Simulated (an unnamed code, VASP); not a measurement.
**NaZnF3 (Pnma): VASP beside the unnamed code**

Wanted: the spread between two codes on one cell, functional and k mesh. The cell is taken from a series of runs on this material, whose earlier steps may have relaxed, scaled, displaced or heated it; both programs get it as it stands.

Calculated with the unnamed code; plane waves, with VASP 6.6.1 beside it; r2SCAN.

### Step 1. Set-up

It takes space group Pnma (No. 62, orthorhombic). Conventional cell: a = 5.583 Å, b = 7.702 Å, c = 5.351 Å, α = 90.00°, β = 90.00°, γ = 90.00°. Na has 8 F at 2.26 to 2.74 Å nearest. Nearest to Zn lie 6 F at 2.03 Å. Nearest to F lie 2 Zn at 2.03 Å and 3 Na at 2.28 to 2.74 Å. Nearest to F lie 2 Zn at 2.03 Å and 2 Na at 2.26 to 2.32 Å. Farther neighbours and most contacts between anions are not listed.

### Step 2. VASP: relaxation of cell and atoms, r2SCAN

The relaxed volume is the usual yardstick between codes: in a stiff, nearly cubic crystal its relative difference is about their pressure difference at one cell divided by the bulk modulus.

Lines of VASP's logs that name or quote its potential files are left out.

INCAR reads:

```
SYSTEM = NaZnF3
PREC = Accurate
ENCUT = 660
EDIFF = 1E-07
NELM = 120
ISMEAR = 0
SIGMA = 0.01
LREAL = .FALSE.
ALGO = Normal
METAGGA = R2SCAN
LASPH = .TRUE.
NBANDS = 100
LORBIT = 11
LWAVE = .FALSE.
LCHARG = .FALSE.
ISIF = 3
IBRION = 2
NSW = 80
EDIFFG = -0.005
GGA_COMPAT = .FALSE.
NELMIN = 4
EFERMI = MIDGAP
LMIXTAU = .TRUE.
KPAR = 4
```

POSCAR reads:

```
NaZnF3
1.0
    5.5832600000      0.0000000000      0.0000000000
    0.0000000000      7.7017160000      0.0000000000
    0.0000000000      0.0000000000      5.3505160000
Na Zn F
4 4 12
Direct
    0.9375445976      0.7500000000      0.0188828517
    0.5624552233      0.2500000000      0.5188828517
    0.4375445976      0.7500000000      0.4811171483
    0.0624552233      0.2500000000      0.9811171483
    0.9999999104      0.5000000000      0.5000000000
    0.4999999104      0.5000000000      1.0000000000
    0.4999999104      0.0000000000      1.0000000000
    0.9999999104      0.0000000000      0.5000000000
    0.3014019588      0.4418952867      0.6941144088
    0.1985978622      0.5581047133      0.1941144088
    0.8014019588      0.0581047133      0.8058855912
    0.6985978622      0.9418952867      0.3058855912
    0.6985978622      0.5581047133      0.3058855912
    0.8014019588      0.4418952867      0.8058855912
    0.1985978622      0.9418952867      0.1941144088
    0.3014019588      0.0581047133      0.6941144088
    0.4592834652      0.2500000000      0.1113699128
    0.0407163557      0.7500000000      0.6113699128
    0.9592834652      0.2500000000      0.3886300872
    0.5407163557      0.7500000000      0.8886300872
```

KPOINTS reads:

```
Automatic mesh
0
Gamma
5 4 5
0 0 0
```

PAW data sets: Na_pv, Zn and F (PBE family, release 64).

On the command line:

```console
$ mpirun -np 4 vasp_std
```

Numbers of over 12 decimals in the logs are rounded to 6 here.

Output:

```text
[banner, memory and clock lines left out]
running    4 mpi-ranks, on    1 nodes
 distrk:  each k-point on    1 cores,    4 groups
 distr:  one band on    1 cores,    1 groups

 POSCAR found type information on POSCAR NaZnF
 POSCAR found :  3 types and      20 ions
|                                                                             |
|               ----> ADVICE to this user running VASP <----                  |
|                                                                             |
|     You have a (more or less) 'large supercell' and for larger cells it     |
|     might be more efficient to use real-space projection operators.         |
|     Therefore, try LREAL= Auto in the INCAR file.                           |
|     Mind: For very accurate calculation, you might also keep the            |
|     reciprocal projection scheme (i.e. LREAL=.FALSE.).                      |
|                                                                             |

|                                                                             |
|               ----> ADVICE to this user running VASP <----                  |
|                                                                             |
|     You enforced a specific xc type in the INCAR file but a different       |
|     [... a line on the potential file left out ...]
|     I HOPE YOU KNOW WHAT YOU ARE DOING!                                     |
|                                                                             |

 LDA part: xc-table for (None), standard interpolation
 POSCAR, INCAR and KPOINTS ok, starting setup
 FFT: planning ... GRIDC
 FFT: planning ... GRID_SOFT
 FFT: planning ... GRID
 WAVECAR not read
 entering main loop
       N       E                     dE             d eps       ncg     rms          rms(c)
DAV:   1     0.283919749835E+04    0.28392E+04   -0.87489E+04  5400   0.259E+03
DAV:   2     0.443070051895E+03   -0.23961E+04   -0.22388E+04  5576   0.748E+02
DAV:   3    -0.134425541956E+03   -0.57750E+03   -0.55726E+03  5596   0.318E+02
DAV:   4    -0.184073941771E+03   -0.49648E+02   -0.49018E+02  6296   0.983E+01
DAV:   5    -0.185180886973E+03   -0.11069E+01   -0.11030E+01  6152   0.161E+01    0.209E+01
DAV:   6    -0.159882305250E+03    0.25299E+02   -0.10640E+01  7712   0.365E+01    0.132E+01
DAV:   7    -0.139996613200E+03    0.19886E+02   -0.84100E+00  7660   0.269E+01    0.758E+00
DAV:   8    -0.165796133274E+03   -0.25800E+02   -0.10025E+01  6744   0.383E+01    0.524E+00
DAV:   9    -0.149883236535E+03    0.15913E+02   -0.23238E+00  5608   0.186E+01    0.227E+00
DAV:  10    -0.155462529982E+03   -0.55793E+01   -0.77031E-01  8160   0.127E+01    0.218E+00
DAV:  11    -0.141947641663E+03    0.13515E+02   -0.22626E+00  7032   0.192E+01    0.106E+00
DAV:  12    -0.142010220596E+03   -0.62579E-01   -0.43995E-01  6056   0.328E+00    0.844E-01
DAV:  13    -0.141995309423E+03    0.14911E-01   -0.25945E-03  6148   0.281E-01    0.825E-01
DAV:  14    -0.142077918576E+03   -0.82609E-01   -0.18003E-03  7176   0.754E-01    0.947E-01
[...]
DAV:  25    -0.142486210024E+03   -0.44419E-03   -0.45578E-04  6208   0.113E-01    0.125E-01
DAV:  26    -0.142486250081E+03   -0.40057E-04   -0.31604E-05  6076   0.356E-02    0.133E-01
DAV:  27    -0.142486210106E+03    0.39975E-04   -0.38245E-04  7452   0.223E-01    0.364E-02
DAV:  28    -0.142486169418E+03    0.40688E-04   -0.75035E-05  7224   0.794E-02    0.458E-02
DAV:  29    -0.142486172661E+03   -0.32437E-05   -0.12918E-05  6392   0.187E-02    0.479E-02
DAV:  30    -0.142486167988E+03    0.46736E-05   -0.79648E-06  6132   0.323E-02    0.343E-02
DAV:  31    -0.142486183767E+03   -0.15779E-04   -0.15641E-05  6636   0.385E-02    0.205E-02
DAV:  32    -0.142486178070E+03    0.56968E-05   -0.20768E-06  6264   0.342E-02    0.166E-02
[...]
6 F= -.14248688E+03 E0= -.14248688E+03  d E =-.223990E-03
[... from here on, the cycles between the ionic steps are left out ...]
   7 F= -.14248743E+03 E0= -.14248743E+03  d E =-.770066E-03
   8 F= -.14248674E+03 E0= -.14248674E+03  d E =-.787452E-04
   9 F= -.14248751E+03 E0= -.14248751E+03  d E =-.856936E-03
  10 F= -.14248749E+03 E0= -.14248749E+03  d E =0.206675E-04
  11 F= -.14248746E+03 E0= -.14248746E+03  d E =0.510840E-04
  12 F= -.14248756E+03 E0= -.14248756E+03  d E =-.997071E-04
  13 F= -.14248766E+03 E0= -.14248766E+03  d E =-.193574E-03
 curvature:  -1.70 expect dE=-0.188E-04 dE for cont linesearch -0.727E-06
 ZBRENT: extrapolating
 opt :   3.2869  next Energy=  -142.487658 (dE=-0.194E-03)
 bond charge predicted
       N       E                     dE             d eps       ncg     rms          rms(c)
DAV:   1    -0.142487657549E+03   -0.99357E-07   -0.15359E-03  5580   0.161E-01    0.172E-02
DAV:   2    -0.142487668424E+03   -0.10875E-04   -0.49309E-05  5580   0.373E-02    0.915E-03
DAV:   3    -0.142487663797E+03    0.46271E-05   -0.23010E-06  6192   0.104E-02    0.429E-03
DAV:   4    -0.142487663383E+03    0.41337E-06   -0.10852E-06  6460   0.128E-02    0.110E-03
DAV:   5    -0.142487662643E+03    0.73992E-06   -0.57886E-07  5468   0.494E-03    0.410E-04
DAV:   6    -0.142487662991E+03   -0.34794E-06   -0.95882E-08  3392   0.153E-03    0.307E-04
DAV:   7    -0.142487663014E+03   -0.22494E-07   -0.86158E-09  3068   0.765E-04
  14 F= -.14248766E+03 E0= -.14248766E+03  d E =-.199137E-03
 curvature:  -1.94 expect dE=-0.247E-04 dE for cont linesearch -0.795E-08
 trial: gam= 0.17666 g(F)=  0.815E-05 g(S)=  0.461E-05 ort =-0.612E-06 (trialstep = 0.155E+01)
 search vector abs. value=  0.154E-04
 reached required accuracy - stopping structural energy minimisation
```

Hardware: 4 MPI ranks of AMD EPYC 9R45 (Zen 5), shared host.

OUTCAR, selected parts (step 2):

```text
ion  position               nearest neighbor table
   1  0.938  0.750  0.019-  18 2.26  15 2.28  10 2.28  20 2.32
   2  0.562  0.250  0.519-  17 2.26  16 2.28   9 2.28  19 2.32
   3  0.438  0.750  0.481-  20 2.26  13 2.28  12 2.28  18 2.32
   4  0.062  0.250  0.981-  19 2.26  14 2.28  11 2.28  17 2.32
   5  1.000  0.500  0.500-  14 2.03  10 2.03  13 2.03   9 2.03  19 2.03  18 2.03
   6  0.500  0.500  0.000-   9 2.03  13 2.03  10 2.03  14 2.03  17 2.03  20 2.03
   7  0.500  0.000  0.000-  16 2.03  12 2.03  15 2.03  11 2.03  17 2.03  20 2.03
   8  1.000  0.000  0.500-  11 2.03  15 2.03  12 2.03  16 2.03  19 2.03  18 2.03
   9  0.301  0.442  0.694-   6 2.03   5 2.03   2 2.28
  10  0.199  0.558  0.194-   5 2.03   6 2.03   1 2.28
  11  0.801  0.058  0.806-   8 2.03   7 2.03   4 2.28
  12  0.699  0.942  0.306-   7 2.03   8 2.03   3 2.28
  13  0.699  0.558  0.306-   6 2.03   5 2.03   3 2.28
  14  0.801  0.442  0.806-   5 2.03   6 2.03   4 2.28
  15  0.199  0.942  0.194-   8 2.03   7 2.03   1 2.28
  16  0.301  0.058  0.694-   7 2.03   8 2.03   2 2.28
  17  0.459  0.250  0.111-   6 2.03   7 2.03   2 2.26   4 2.32
  18  0.041  0.750  0.611-   5 2.03   8 2.03   1 2.26   3 2.32
  19  0.959  0.250  0.389-   5 2.03   8 2.03   4 2.26   2 2.32
  20  0.541  0.750  0.889-   6 2.03   7 2.03   3 2.26   1 2.32

  LATTYP: Found a simple orthorhombic cell.
 ALAT       =     5.3505160000
 B/A-ratio  =     1.0434993559
 C/A-ratio  =     1.4394342527

 Subroutine GETGRP returns: Found  8 space group operations
 (whereof  2 operations were pure point group operations)

The static configuration has the point symmetry S_2 .
 The point group associated with its full space group is D_2h.

 Found     27 irreducible k-points:

   k-points           NKPTS =     27   k-points in BZ     NKDIM =     27   number of bands    NBANDS=    100

   dimension x,y,z NGX =    48 NGY =   70 NGZ =   48
   dimension x,y,z NGXF=    96 NGYF=  140 NGZF=   96

   ENCUT  =  660.0 eV  48.51 Ry    6.96 a.u.  11.70 16.13 11.21*2*pi/ulx,y,z

   NELECT =     160.0000    total number of electrons

 k-points in reciprocal lattice and weights: Automatic mesh
   0.00000000  0.00000000  0.00000000       0.010
   0.20000000  0.00000000  0.00000000       0.020
   0.40000000  0.00000000  0.00000000       0.020
   0.00000000  0.25000000  0.00000000       0.020
   0.20000000  0.25000000  0.00000000       0.040
   0.40000000  0.25000000  0.00000000       0.040
   0.00000000  0.50000000  0.00000000       0.010
   0.20000000  0.50000000  0.00000000       0.020
   0.40000000  0.50000000  0.00000000       0.020
[...]
0.20000000  0.50000000  0.40000000       0.040
   0.40000000  0.50000000  0.40000000       0.040

 average (electrostatic) potential at core
       1 -51.5726       2 -51.5726       3 -51.5726       4 -51.5726       5 -42.0733
       6 -42.0733       7 -42.0733       8 -42.0733       9 -82.5360      10 -82.5360
      11 -82.5360      12 -82.5360      13 -82.5360      14 -82.5360      15 -82.5360
      16 -82.5360      17 -82.5359      18 -82.5359      19 -82.5359      20 -82.5359

 E-fermi :   1.1557

 k-point     1 :       0.0000    0.0000    0.0000
  band No.  band energies     occupation
    ...
     76      -2.3358      2.00000
     77      -1.9266      2.00000
     78      -1.1993      2.00000
     79      -1.1971      2.00000
     80      -1.1604      2.00000
     81       3.4718      0.00000
     82       6.2716      0.00000
     83       8.2199      0.00000
     84       8.2391      0.00000
     85       9.4461      0.00000
    ...

 k-point     2 :       0.2000    0.0000    0.0000
  band No.  band energies     occupation
    ...
     76      -2.3602      2.00000
     77      -1.8374      2.00000
     78      -1.3777      2.00000
     79      -1.3478      2.00000
     80      -1.2539      2.00000
     81       3.8430      0.00000
     82       6.4996      0.00000
     83       7.3790      0.00000
     84       8.3866      0.00000
     85       8.9766      0.00000
    ...

 k-point     3 :       0.4000    0.0000    0.0000
  band No.  band energies     occupation
    ...
     76      -2.2918      2.00000
     77      -1.8268      2.00000
     78      -1.8159      2.00000
     79      -1.6287      2.00000
     80      -1.4090      2.00000
     81       4.7950      0.00000
     82       6.0502      0.00000
     83       7.1193      0.00000
     84       7.9902      0.00000
     85       8.8187      0.00000
    ...

  Total       -0.0021743      0.0348686      0.0262797      0.0000000      0.0000000     -0.0000000
  in kB       -0.0151557      0.2430467      0.1831788      0.0000000      0.0000000     -0.0000000
  external PRESSURE =       0.1370233 kB  Pullay stress =       0.0000000 kB

  energy-cutoff  :      660.00
  volume of cell :      229.86
      direct lattice vectors                 reciprocal lattice vectors
     5.590816612  0.000000000 -0.000000000     0.178864747  0.000000000  0.000000000
     0.000000000  7.699642437  0.000000000     0.000000000  0.129876161  0.000000000
    -0.000000000  0.000000000  5.339610582     0.000000000  0.000000000  0.187279575

 POSITION                                       TOTAL-FORCE (eV/Angst)
 -----------------------------------------------------------------------------------
      5.22448      5.77473      0.10785        -0.003113      0.000000     -0.000202
      3.16174      1.92491      2.77766         0.003113      0.000000     -0.000202
      2.42908      5.77473      2.56195        -0.003113      0.000000      0.000202
      0.36633      1.92491      5.23176         0.003113      0.000000      0.000202
      5.59082      3.84982      2.66981         0.000000      0.000000      0.000000
      2.79541      3.84982      5.33961         0.000000      0.000000      0.000000
      2.79541      0.00000      5.33961         0.000000      0.000000      0.000000
      5.59082      0.00000      2.66981         0.000000      0.000000      0.000000
      1.68631      3.39844      3.70304        -0.002018      0.000204     -0.000675
      1.10909      4.30120      1.03324         0.002018     -0.000204     -0.000675
      4.48172      0.45138      4.30638        -0.002018     -0.000204      0.000675
      3.90450      7.24826      1.63657         0.002018      0.000204      0.000675
      3.90450      4.30120      1.63657         0.002018     -0.000204      0.000675
      4.48172      3.39844      4.30638        -0.002018      0.000204      0.000675
      1.10909      7.24826      1.03324         0.002018      0.000204     -0.000675
      1.68631      0.45138      3.70304        -0.002018     -0.000204     -0.000675
      2.56512      1.92491      0.60252         0.004200      0.000000     -0.002394
      0.23029      5.77473      3.27232        -0.004200      0.000000     -0.002394
      5.36053      1.92491      2.06729         0.004200      0.000000      0.002394
      3.02570      5.77473      4.73709        -0.004200      0.000000      0.002394
 -----------------------------------------------------------------------------------
    total drift:                                0.000942      0.000000      0.003726

  FREE ENERGIE OF THE ION-ELECTRON SYSTEM (eV)
  ---------------------------------------------------
  free  energy   TOTEN  =      -142.4876630137 eV

  energy  without entropy=     -142.4876630137  energy(sigma->0) =     -142.48766301

 reached required accuracy - stopping structural energy minimisation

 total charge
# of ion       s       p       d       tot
------------------------------------------
    1        0.036   5.987   0.000   6.023
    2        0.036   5.987   0.000   6.023
    3        0.036   5.987   0.000   6.023
    4        0.036   5.987   0.000   6.023
    5        0.320   0.358   9.969  10.647
    6        0.320   0.358   9.969  10.647
    7        0.320   0.358   9.969  10.647
    8        0.320   0.358   9.969  10.647
    9        1.732   4.402   0.000   6.133
   10        1.732   4.402   0.000   6.133
   11        1.732   4.402   0.000   6.133
   12        1.732   4.402   0.000   6.133
   13        1.732   4.402   0.000   6.133
   14        1.732   4.402   0.000   6.133
   15        1.732   4.402   0.000   6.133
   16        1.732   4.402   0.000   6.133
   17        1.732   4.405   0.000   6.137
   18        1.732   4.405   0.000   6.137
   19        1.732   4.405   0.000   6.137
   20        1.732   4.405   0.000   6.137
--------------------------------------------------
tot         22.203  78.215  39.878 140.295

[... 3 further parts left out ...]
```

CONTCAR:

```
NaZnF3
   1.00000000000000
     5.5908166119303209    0.0000000000000000   -0.0000000000000000
     0.0000000000000000    7.6996424366646128    0.0000000000000000
    -0.0000000000000000    0.0000000000000000    5.3396105823319777
  Na              Zn              F
     4     4    12
Direct
     0.9344760197720757    0.7500000000000000    0.0201984896746193
     0.5655238011279254    0.2500000000000000    0.5201984896746191
     0.4344760197720760    0.7500000000000000    0.4798015103253807
     0.0655238011279252    0.2500000000000000    0.9798015103253809
     0.9999999103999997    0.5000000000000000    0.5000000000000000
     0.4999999103999997    0.5000000000000000    1.0000000000000000
     0.4999999103999997    0.0000000000000000    1.0000000000000000
     0.9999999103999997    0.0000000000000000    0.5000000000000000
     0.3016221432037344    0.4413764810671568    0.6935038984858058
     0.1983776777962685    0.5586235189328433    0.1935038984858057
     0.8016221432037346    0.0586235189328433    0.8064961015141942
     0.6983776777962684    0.9413764810671567    0.3064961015141942
     0.6983776777962684    0.5586235189328433    0.3064961015141942
     0.8016221432037346    0.4413764810671568    0.8064961015141942
     0.1983776777962685    0.9413764810671567    0.1935038984858057
     0.3016221432037344    0.0586235189328433    0.6935038984858058
     0.4588091628554926    0.2500000000000000    0.1128390686909657
     0.0411906580445086    0.7500000000000000    0.6128390686909656
     0.9588091628554926    0.2500000000000000    0.3871609313090343
     0.5411906580445086    0.7500000000000000    0.8871609313090344
```

The gap is read on the k-mesh alone, so it is an upper bound where the band edges lie off the mesh. The PAW data sets were made with PBE, which is usual practice but a small mismatch for other functionals. The run keeps the 8 symmetry operations of its start, so it cannot find a distortion of lower symmetry.

(Part 1 of 2 ends here.)

[Lines on the potential files, build, host, timing and source positions are cut from VASP's logs without a mark.]

[Logs are printed without paths, hosts, clocks, repeated set-up lines and the standing remarks that a program may print on its own settings, such as how far it seeks lower states.]

[Hosts, paths, dates, database ids (printed as entryN), source tags and the programs' standing remarks are cut or masked in the printed files.]

[VASP runs that did not converge can be left out without a line of their own.]
